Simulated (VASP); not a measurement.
# GaN: convergence, relaxation of the cell

GaN, P1 (no. 1), 2 atoms in the cell. PBEsol, relaxation of the cell; PAW potentials Ga_d, N (PBE set). VASP 6.6.1.

Wanted: cell lengths a, b, c within 0.2 %; volume within 0.4 %.

Cell lengths a, b, c: deviations are given in % of the longest one.

The series start from Relaxations run in a row: 2; Cutoff ENCUT (eV): 550; Force threshold EDIFFG (eV/Å): -0.01; Relaxation method: conjugate gradient, POTIM 0.5; Precision mode: Accurate. Each series keeps the choices made before it, and each single choice may use up half of a tolerance. Times cover all steps of a run.

## Relaxations run in a row

| Relaxations run in a row | Cell lengths a, b, c, largest deviation against the largest value | Volume (Å³/atom) | Time (s) |
|---|---|---|---|
| 1 | 0.044 % | 11.35 | 84 |
| 2 | 0 % | 11.36 | 102 |
| 3 (reference) | 0 % | 11.36 | 108 |

Chosen: 1, the loosest value from which every tighter one stays within half of the tolerance.

## Cutoff ENCUT (eV)

| Cutoff ENCUT (eV) | Cell lengths a, b, c, largest deviation against the largest value | Volume (Å³/atom) | Time (s) |
|---|---|---|---|
| 350 | 1 % | 11.03 | 51 |
| 400 | 0.36 % | 11.25 | 59 |
| 450 | 0.066 % | 11.35 | 60 |
| 500 | 0.014 % | 11.36 | 61 |
| 550 | 0.036 % | 11.35 | 84 |
| 600 | 0.047 % | 11.35 | 89 |
| 700 | 0.026 % | 11.36 | 88 |
| 800 (reference) | 0 % | 11.36 | 118 |

Chosen: 450.

## Force threshold EDIFFG (eV/Å)

| Force threshold EDIFFG (eV/Å) | Cell lengths a, b, c, largest deviation against the largest value | Volume (Å³/atom) | Time (s) |
|---|---|---|---|
| -0.05 | 0.081 % | 11.37 | 48 |
| -0.02 | 0.041 % | 11.35 | 60 |
| -0.01 | 0.041 % | 11.35 | 60 |
| -0.005 | 0.018 % | 11.35 | 70 |
| -0.002 (reference) | 0 % | 11.35 | 81 |

Chosen: -0.02.

## Relaxation method

| Relaxation method | Cell lengths a, b, c, largest deviation against the largest value | Volume (Å³/atom) | Time (s) |
|---|---|---|---|
| conjugate gradient, POTIM 0.5 | 0 % | 11.35 | 60 |
| conjugate gradient, POTIM 0.2 | 0.0085 % | 11.34 | 54 |
| conjugate gradient, POTIM 1.0 | 0.0053 % | 11.34 | 66 |
| quasi-Newton, POTIM 0.5 | 0.019 % | 11.34 | 38 |
| quasi-Newton, POTIM 0.5, at least 5 electronic steps | 0.019 % | 11.34 | 38 |
| velocity quench, POTIM 0.1 | 0.026 % | 11.35 | 58 |

Chosen: quasi-Newton, POTIM 0.5, at least 5 electronic steps, the fastest of those that stay within half of the tolerance.

## Precision mode

| Precision mode | Cell lengths a, b, c, largest deviation against the largest value | Volume (Å³/atom) | Time (s) |
|---|---|---|---|
| Accurate | 0 % | 11.34 | 38 |
| Normal | 0.0041 % | 11.34 | 23 |
| High | 0.0025 % | 11.34 | 36 |

Chosen: Normal.

## All choices together

| Input | Cell lengths a, b, c, largest deviation against the largest value | Volume (Å³/atom) | Time (s) |
|---|---|---|---|
| EDIFF and PREC left to the program (naive) | no result | no result | 116 |
| chosen settings | 0.085 % | 11.34 | 23 |
| reference settings throughout | 0 % | 11.36 | 196 |

The tolerance is met.

Values of the reference run: Cell lengths a, b, c: 3.179, 3.179, 3.179 Å.

## The input

INCAR.step1:
```
ALGO = Normal ; EDIFF = 1E-7
EDIFFG = -0.02 ; ENCUT = 450
GGA = PS ; IBRION = 1
ISIF = 3 ; ISMEAR = 0
ISYM = 0 ; KPAR = 8
LASPH = True ; LCHARG = False
LREAL = False ; LWAVE = False
NELM = 100 ; NELMIN = 5
NSW = 60 ; POTIM = 0.5
PREC = Normal ; SIGMA = 0.05
```

INCAR.step2, as INCAR.step1 but for:
```
- EDIFFG = -0.02
- IBRION = 1
- ISIF = 3
- NELMIN = 5
- NSW = 60
- POTIM = 0.5
+ ISIF = 2
+ NSW = 0
```

KPOINTS:
```
k-points
0
Gamma
  8 8 8
```

POSCAR.step1:
```
GaN
1.0
   -0.0094860000      2.3368260000      2.3219150000
    2.3043800000      0.0075270000      2.3049030000
    2.3005880000      2.3160220000      0.0113180000
Ga N
1 1
Direct
   -0.0071040000      0.0062120000      0.0064600000
    0.2571040000      0.2437880000      0.2435400000
```

POSCAR.step2:
```
GaN
1.0
   -0.0002996382      2.2484572699      2.2468052452
    2.2460163673      0.0000532075      2.2463694496
    2.2459181936      2.2479319933      0.0001705229
Ga N
1 1
Direct
    1.0000190574      0.0000026653      0.0000037340
    0.2499809426      0.2499973347      0.2499962660
```

Commands (each step's output is kept before the next begins):
```
cat potpaw_PBE.64/Ga_d/POTCAR potpaw_PBE.64/N/POTCAR > POTCAR
cp INCAR.step1 INCAR
cp POSCAR.step1 POSCAR
mpirun -np 8 vasp_std > vasp.out
cp CONTCAR POSCAR
cp INCAR.step2 INCAR
cp POSCAR.step2 POSCAR
mpirun -np 8 vasp_std > vasp.out
```

Limits: the start was distorted on purpose (volume up by 6 %, random strain, atoms moved at random), so the space group given is the start's and not the crystal's.

The chosen input took VASP 6.6.1 23 s on 8 cores (AMD EPYC 7R13 (Zen 3)), a shared host.

## An input that fails: cell relaxed at a low cutoff (with PREC = Low)

It runs to its end, but against the unchanged starting input it is off by 1.5 % in the cell lengths a, b, c, 4.2 % in the volume.

Changes against the starting input:
```
(all steps)
- PREC = Accurate
- ENCUT = 550
+ PREC = Low
+ ENCUT = 350
(POSCAR.step3)
-    0.0000495922      2.2493939329      2.2481675478
-    2.2474825103      0.0001723548      2.2479633649
-    2.2474922535      2.2492130522      0.0001822115
+   -0.0002921742      2.2193900077      2.2161431468
+    2.2145961162      0.0006209520      2.2151502607
+    2.2144080088      2.2182216069      0.0008263462
-    0.0000186491      0.9999846708      0.9999869607
-    0.2499813509      0.2500153292      0.2500130393
+    0.9998470273      0.0000842225      0.0001340889
+    0.2501529727      0.2499157775      0.2498659111
```
